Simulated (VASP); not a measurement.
# HgPd (Cm) in VASP: electric field gradients with r2SCAN

Aim: the electric field gradients of HgPd with r2SCAN.

All numbers are computed with VASP 6.6.1; they aren't measurements. Logs are shortened: lines on timing, memory, paths and dates and some standing lists are left out, and cuts for length are marked.

### Step 1. The cell of the first run

It takes space group Cm (No. 8, monoclinic). Conventional cell: a = 4.279 Å, b = 4.279 Å, c = 3.702 Å, α = 90.00°, β = 90.00°, γ = 90.00°. Within 2.4 Å of Hg (site symmetry m) lie 1 Pd at 1.81 Å. Pd (site symmetry m) has 1 Hg at 1.81 Å within 2.4 Å.

### Step 2. Electric field gradients, r2SCAN (shortest bond scaled by 0.64)

POSCAR

```
HgPd
1.0
    3.0260000000      0.0000000000      0.0000000000
    0.0000000000      3.0260000000      0.0000000000
    0.0000000000      0.0000000000      3.7020000000
Hg Pd
1 1
Direct
   -0.0900000000     -0.0900000000     -0.0900000000
    0.5900000000      0.5900000000      0.5900000000
```

INCAR.step1

```
ALGO     = Normal         # electronic algorithm
EDIFF    = 1E-5           # SCF threshold, eV
ENCUT    = 510            # plane-wave cutoff, eV
GGA      = PE             # functional
GGA_COMPAT= False        
ISMEAR   = -1             # smearing method
LASPH    = True           # aspherical terms in the spheres
LCHARG   = False          # write CHGCAR
LREAL    = False          # projectors in reciprocal space
LWAVE    = True           # write WAVECAR
NBANDS   = 26             # bands
NELM     = 120            # most SCF steps
PREC     = Accurate       # precision mode
SIGMA    = 0.05           # smearing width, eV
```

INCAR.step2

```
ALGO     = Normal         # electronic algorithm
EDIFF    = 1E-8           # SCF threshold, eV
ENCUT    = 510            # plane-wave cutoff, eV
GGA_COMPAT= False        
ISIF     = 2              # what is computed and relaxed
ISMEAR   = -1             # smearing method
ISTART   = 1            
LASPH    = True           # aspherical terms in the spheres
LCHARG   = False          # write CHGCAR
LEFG     = True         
LMIXTAU  = True         
LREAL    = False          # projectors in reciprocal space
LWAVE    = False          # write WAVECAR
METAGGA  = R2SCAN         # meta-GGA
NBANDS   = 26             # bands
NELM     = 120            # most SCF steps
PREC     = Accurate       # precision mode
SIGMA    = 0.05           # smearing width, eV
```

KPOINTS

```
k-points
0
Gamma
  10 10 8
```

Potentials or basis: VASP PAW PBE potentials, release 64 (Hg_sv_GW, Pd_sv_GW).

Launch:

```
$ cat potpaw_PBE.64/Hg_sv_GW/POTCAR potpaw_PBE.64/Pd_sv_GW/POTCAR > POTCAR
$ cp INCAR.step1 INCAR
$ mpirun -np 1 vasp_std > vasp.out
$ cp INCAR.step2 INCAR
$ mpirun -np 1 vasp_std > vasp.out
```

OUTCAR:

```text
EDIFF = 1E-8
   ENCUT = 510
   ISIF = 2
   ISMEAR = -1
   ISTART = 1
   LASPH = True
   LREAL = False
   METAGGA = R2SCAN
   NELM = 120
   PREC = Accurate

 ion  position               nearest neighbor table
   1  0.910  0.910  0.910-   2 1.81   2 2.56   2 2.56   2 2.87
   2  0.590  0.590  0.590-   1 1.81   1 2.56   1 2.56   1 2.87

  LATTYP: Found a simple tetragonal cell.
 ALAT       =     3.0260000000
 C/A-ratio  =     1.2233972241

  Lattice vectors:

 A1 = (   3.0260000000,   0.0000000000,   0.0000000000)
 A2 = (   0.0000000000,   3.0260000000,   0.0000000000)
 A3 = (   0.0000000000,   0.0000000000,   3.7020000000)

Analysis of symmetry for initial positions (statically):
=====================================================================
 Subroutine PRICEL returns:
 Original cell was already a primitive cell.

 Routine SETGRP: Setting up the symmetry group for a
 simple tetragonal supercell.

 Subroutine GETGRP returns: Found  2 space group operations
 (whereof  2 operations were pure point group operations)
 out of a pool of 16 trial point group operations.

The static configuration has the point symmetry C_1h.

Analysis of symmetry for dynamics (positions and initial velocities):
=====================================================================
 Subroutine PRICEL returns:
 Original cell was already a primitive cell.

 Routine SETGRP: Setting up the symmetry group for a
 simple tetragonal supercell.

 Subroutine GETGRP returns: Found  2 space group operations
 (whereof  2 operations were pure point group operations)
 out of a pool of 16 trial point group operations.

The dynamic configuration has the point symmetry C_1h.

 Subroutine INISYM returns: Found  2 space group operations
 (whereof  2 operations are pure point group operations),
 and found     1 'primitive' translations

----------------------------------------------------------------------------------------

                                     Primitive cell

  volume of cell :      33.8980

  direct lattice vectors                    reciprocal lattice vectors
     3.026000000  0.000000000  0.000000000     0.330469266  0.000000000  0.000000000
     0.000000000  3.026000000  0.000000000     0.000000000  0.330469266  0.000000000
     0.000000000  0.000000000  3.702000000     0.000000000  0.000000000  0.270124257

  length of vectors
     3.026000000  3.026000000  3.702000000     0.330469266  0.330469266  0.270124257

  position of ions in fractional coordinates (direct lattice)
     0.910000000  0.910000000  0.910000000
     0.590000000  0.590000000  0.590000000

  ion indices of the primitive-cell ions
   primitive index   ion index
                 1           1
                 2           2

----------------------------------------------------------------------------------------

 KPOINTS: k-points

Automatic generation of k-mesh.
 Grid dimensions read from file:
 generate k-points for:   10   10    8

 Generating k-lattice:

  Cartesian coordinates                     Fractional coordinates (reciprocal lattice)
     0.033046927  0.000000000  0.000000000     0.100000000  0.000000000  0.000000000
     0.000000000  0.033046927  0.000000000     0.000000000  0.100000000  0.000000000
     0.000000000  0.000000000  0.033765532     0.000000000  0.000000000  0.125000000

  Length of vectors
     0.033046927  0.033046927  0.033765532

  Shift w.r.t. Gamma in fractional coordinates (k-lattice)
     0.000000000  0.000000000  0.000000000

 Subroutine IBZKPT returns following result:
 ===========================================

 Found    227 irreducible k-points:

 Following reciprocal coordinates:
            Coordinates               Weight
  0.000000  0.000000  0.000000      1.000000
  0.100000  0.000000  0.000000      4.000000
  0.200000  0.000000  0.000000      4.000000
  0.300000  0.000000  0.000000      4.000000
  0.400000  0.000000  0.000000      4.000000
  0.500000  0.000000  0.000000      2.000000
[... 16 lines left out ...]
  0.300000  0.300000  0.000000      2.000000
 -0.300000  0.300000  0.000000      2.000000
 [... further k-points ...]
   k-points           NKPTS =    227   k-points in BZ     NKDIM =    227   number of bands    NBANDS=     26
   number of dos      NEDOS =    301   number of ions     NIONS =      2
   total plane-waves  NPLWV =  16128
   dimension x,y,z NGX =    24 NGY =   24 NGZ =   28
   dimension x,y,z NGXF=    48 NGYF=   48 NGZF=   56
   ions per type =               1   1
   NGX,Y,Z   is equivalent  to a cutoff of  13.19, 13.19, 12.57 a.u.
   NGXF,Y,Z  is equivalent  to a cutoff of  26.37, 26.37, 25.15 a.u.
 SYSTEM =  unknown system
   PREC   = accura    normal or accurate (medium, high low for compatibility)
   ISTART =      1    job   : 0-new  1-cont  2-samecut
   ICHARG =      0    charge: 1-file 2-atom 10-const
   ISPIN  =      1    spin polarized calculation?
   LNONCOLLINEAR =      F non collinear calculations
   LSORBIT =      F    spin-orbit coupling
   LASPH  =      T    aspherical Exc in radial PAW
   ENCUT  =  510.0 eV  37.48 Ry    6.12 a.u.   5.57  5.57  6.82*2*pi/ulx,y,z
   NELM   =    120;   NELMIN=  2; NELMDL=  0     # of ELM steps
   EDIFF  = 0.1E-07   stopping-criterion for ELM
   LREAL  =      F    real-space projection
   EDIFFG = 0.1E-06   stopping-criterion for IOM
   NSW    =      0    number of steps for IOM
   IBRION =     -1    ionic relax: 0-MD 1-quasi-New 2-CG
   NFREE  =      0    steps in history (QN), initial steepest desc. (CG)
   ISIF   =      2    stress and relaxation
   ISYM   =      2    0-nonsym 1-usesym 2-fastsym
   POTIM  = 0.5000    time-step for ionic-motion
   TEBEG  =    0.0;   TEEND  =   0.0 temperature during run
   PSTRESS=    0.0 pullay stress
   NELECT =      38.0000    total number of electrons
   NUPDOWN=      -1.0000    fix difference up-down
   EMIN   =  10.00;   EMAX   =-10.00  energy-range for DOS
   EFERMI =   0.00;   METHOD = LEGACY
   ISMEAR =    -1;   SIGMA  =   0.05  broadening in eV -4-tet -1-fermi 0-gaus
   EFERMI_NEDOS =   21; number of points for ismear=-14 and -15
   IALGO  =     38    algorithm
   IMIX   =      4    mixing-type and parameters
     AMIX     =   0.40;   BMIX     =  1.00
     AMIX_MAG =   1.60;   BMIX_MAG =  1.00
  volume/ion in A,a.u.               =      16.95       114.38
  Fermi-wavevector in a.u.,A,eV,Ry     =   1.700636  3.213735 39.350247  2.892162
  Thomas-Fermi vector in A             =   2.780735
   LORBIT       =      0    0 simple, 1 ext, 2 COOP (PROOUT), +10 PAW based schemes
   METAGGA = R2SCAN    functional components
   LHFCALC =     F    Hartree Fock is set to
   AEXX    =    0.0000 exact exchange contribution
   IVDW    =     0    specifies the selected vdW correction
   LEPSILON=     F    determine dielectric tensor
   LRPA    =     F    only Hartree local field effects (RPA)
 non-spin polarized calculation
  energy-cutoff  :      510.00
  volume of cell :       33.90
 maximum number of plane-waves:       910
 NGX is ok and might be reduce to    24
   NGX = 11   NGY = 11   NGZ = 13

 number of electron      38.0000007 magnetization

 Free energy of the ion-electron system (eV)
  ---------------------------------------------------
  ext. energy  EPLUGINS =         0.00000000
  ---------------------------------------------------
  free energy    TOTEN  =       -60.40353402 eV

  energy without entropy =      -60.39666361  energy(sigma->0) =      -60.40009881

 E-fermi :   8.8989     XC(G=0): -13.5567

 val. band max:        8.8787382287   @ k =   0.5000   0.0000   0.3750
 cond. band min:       8.9024173833   @ k =   0.5000   0.4000   0.1250
 fundamental gap:      0.0236791545
 Fermi energy:         8.8988663173

 k-point     1 :       0.0000    0.0000    0.0000
  band No.  band energies     occupation
      1    -109.8062      2.00000
      2     -78.7265      2.00000
      3     -58.4137      2.00000
      4     -57.4261      2.00000
      5     -57.3941      2.00000
      6     -44.1897      2.00000
[... 18 lines left out ...]
     25      22.9984      0.00000
     26      25.4658      0.00000

 k-point     2 :       0.1000    0.0000    0.0000
  band No.  band energies     occupation
      1    -109.8061      2.00000
      2     -78.7261      2.00000
      3     -58.4149      2.00000
      4     -57.4285      2.00000
      5     -57.3947      2.00000
      6     -44.1909      2.00000
[... 630 lines left out ...]
 k-point    24 :      -0.3000    0.3000    0.0000
  band No.  band energies     occupation
      1    -109.8042      2.00000
      2     -78.7202      2.00000
      3     -58.4327      2.00000
      4     -57.4603      2.00000
      5     -57.4054      2.00000
      6     -44.2074      2.00000
[... 18 lines left out ...]
     25      23.0344      0.00000
     26      23.2832      0.00000

 [... further k-points ...]

------------------------ aborting loop because EDIFF is reached ----------------------------------------

  FORCE on cell =-STRESS in cart. coord.  units (eV):
  Direction    XX          YY          ZZ          XY          YZ          ZX
  --------------------------------------------------------------------------------------
  -------------------------------------------------------------------------------------
  Total       26.6622509     26.6622509     36.0389349     20.7288564     27.3858303     27.3858274
  in kB     1260.1815918   1260.1815918   1703.3671493    979.7418600   1294.3813085   1294.3811740
  external PRESSURE =    1407.9101110 kB  Pullay stress =       0.0000000 kB

 VOLUME and BASIS-vectors are now :
 -----------------------------------------------------------------------------
  energy-cutoff  :      510.00
  volume of cell :       33.90
      direct lattice vectors                 reciprocal lattice vectors
     3.026000000  0.000000000  0.000000000     0.330469266  0.000000000  0.000000000
     0.000000000  3.026000000  0.000000000     0.000000000  0.330469266  0.000000000
     0.000000000  0.000000000  3.702000000     0.000000000  0.000000000  0.270124257

 POSITION                                       TOTAL-FORCE (eV/Angst)
 -----------------------------------------------------------------------------------
      2.75366      2.75366      3.36882        23.415936     23.415936     30.916535
      1.78534      1.78534      2.18418       -23.415936    -23.415936    -30.916535
 -----------------------------------------------------------------------------------
    total drift:                               -0.000286     -0.000286      0.000325

  FREE ENERGIE OF THE ION-ELECTRON SYSTEM (eV)
  ---------------------------------------------------
  free  energy   TOTEN  =       -60.4035340153 eV

  energy  without entropy=      -60.3966636133  energy(sigma->0) =      -60.40009881

 Electric field gradients (V/A^2)
---------------------------------------------------------------------
 ion       V_xx      V_yy      V_zz      V_xy      V_xz      V_yz
---------------------------------------------------------------------
   1     -36.402   -36.402    72.805   109.097    99.653    99.653
   2     -10.539   -10.539    21.078    23.532    25.057    25.057
---------------------------------------------------------------------

 Electric field gradients after diagonalization (V/A^2)
 (convention: |V_zz| > |V_xx| > |V_yy|)
----------------------------------------------------------------------
 ion       V_xx      V_yy      V_zz     asymmetry (V_yy - V_xx)/ V_zz
----------------------------------------------------------------------
   1    -145.499   -68.181   213.680       0.362
   2     -34.071   -18.630    52.702       0.293
----------------------------------------------------------------------

           NMR quadrupolar parameters

 Cq : quadrupolar parameter    Cq=e*Q*V_zz/h
 eta: asymmetry parameters     (V_yy - V_xx)/ V_zz
 Q  : nuclear electric quadrupole moment in mb (millibarn)
----------------------------------------------------------------------
 ion       Cq(MHz)       eta       Q (mb)
----------------------------------------------------------------------
   1       0.517       0.362       1.000
   2       0.127       0.293       1.000
----------------------------------------------------------------------
```

Run time: 11 min. Hardware: 1 thread of Intel Xeon Platinum 8488C (Sapphire Rapids), shared host; peak memory 0.37 GiB.

What came out:

* Free energy: -60.4035 eV
* Pressure: 140.8 GPa
* Largest force: 45.304 eV/Å
* Band gap on the k mesh: zero (bands 19 and 20 overlap by 3.63 eV)
* Largest electric field gradient by atom: Hg +213.7; Pd +52.7 V/Å²

Forces on the atoms (eV/Å):
```
Hg   23.416  23.416  30.917
Pd  -23.416 -23.416 -30.917
```

Stress tensor (GPa, compression positive):
```
126.02  97.97 129.44
 97.97 126.02 129.44
129.44 129.44 170.34
```

Electric field gradients, principal values (V/Å²):
| atom | least | middle | greatest (by size) |
| --- | --- | --- | --- |
| 1 Hg | -68.181 | -145.499 | 213.680 |
| 2 Pd | -18.630 | -34.071 | 52.702 |

Caveat: the cell differs from its parent crystal (shortest bond scaled by 0.64); atoms lie so close that the PAW spheres overlap strongly, which falsifies energies and pressures; the stress differs along the axes, from 126 to 170 GPa; without QUAD_EFG the Cq values of the log hold for a quadrupole moment of 1 mb, not for the nuclei; the PAW data sets were made with another functional, which shifts forces and pressure a little; spin-orbit coupling is left out, which moves the levels of the heavy elements.

The gap in the log of VASP goes by the Fermi energy; the results here count the filled bands.